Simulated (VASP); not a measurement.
**Hf7SnO15 (a cell with a defect): single point with PBE**

System: Hf7SnO15 (a cell with a defect).

```xyz
23
Lattice="0.0000 5.0697 5.1017 5.2943 0.0000 5.1017 5.2943 5.0697 0.0000" Properties=species:S:1:pos:R:3 pbc="T T T"
Hf    0.1685    1.3697    1.2777
Hf    7.8178    6.3974    3.7920
Hf    7.8173    6.4666    9.0116
Hf    2.8965    3.5594    1.2143
Hf    2.8456    3.6765    6.3236
Hf    5.1234    3.6696    3.7934
Hf   10.4665    8.8326    8.9036
Sn    5.3826    6.4076    6.2357
O     1.9313    0.3089    1.9132
O     4.6708    4.6715    7.0081
O     6.0825    5.3579    4.5600
O     6.0743    5.4284    9.4759
O     3.9257    2.2927    2.4686
O     9.2022    7.3375    7.5926
O     4.0926    2.2977    5.0165
O     4.0203    7.3954    5.0609
O     6.7192    2.7343    5.0200
O     6.6811    7.7830    5.0271
O     1.3154    2.8063    2.4529
O     6.6184    7.4826    7.5407
O     4.5092    4.7161    1.8997
O     8.6635    4.6804    4.5050
O     3.3889    4.6636    4.4186
```

- Program: VASP 6.6.1
- Task: single point
- Functional: PBE
- Potentials or basis: VASP PAW PBE potentials, release 64 (Hf_pv, Sn_d, O)
- Cutoff: 520 eV
- k mesh: 1 × 1 × 1
- Occupations: fermi-dirac, width 0.01 eV
- Spin: no spin polarisation

```json
{
  "Largest force": "0.209 eV/Å"
}
```

Forces in eV/Å, atoms in the order of the input:
```
Hf   0.001  0.017 -0.007
Hf  -0.001 -0.010 -0.005
Hf  -0.036  0.075  0.097
Hf   0.109 -0.161 -0.078
Hf   0.061  0.011 -0.033
Hf  -0.095 -0.004  0.063
Hf  -0.022  0.031 -0.011
Sn  -0.009  0.009 -0.001
O   -0.017 -0.019  0.001
O   -0.094 -0.155  0.094
O    0.057 -0.086 -0.130
O    0.035 -0.039 -0.017
O   -0.125  0.114  0.079
O   -0.006  0.023 -0.015
O    0.021  0.045  0.011
O   -0.143  0.112 -0.085
O    0.041 -0.054  0.000
O    0.079  0.037 -0.061
O   -0.001 -0.029 -0.009
O    0.104  0.042  0.109
O   -0.012  0.007 -0.005
O    0.019  0.022  0.002
O    0.036  0.011  0.002
```

Levels at points of the mesh, in eV from the Fermi level:
```csv
k point,band 84,band 85,band 86,band 87,band 88,band 89
"(0.00, 0.00, 0.00)",-0.57,-0.57,-0.29,2.43,3.64,4.04
```

It took 100 s on 1 thread of Intel Xeon 8259CL, with other jobs on the host, peak memory 0.38 GiB.

Caveat: the k points lie up to 1.06 Å⁻¹ apart, too coarse for converged energies, forces and pressures; the cell carries a net charge on a neutralising background, which shifts energy and pressure; the cell is charged against a uniform background, so pressure and absolute levels hang on convention; spin-orbit coupling is left out, which moves the levels of the heavy elements.
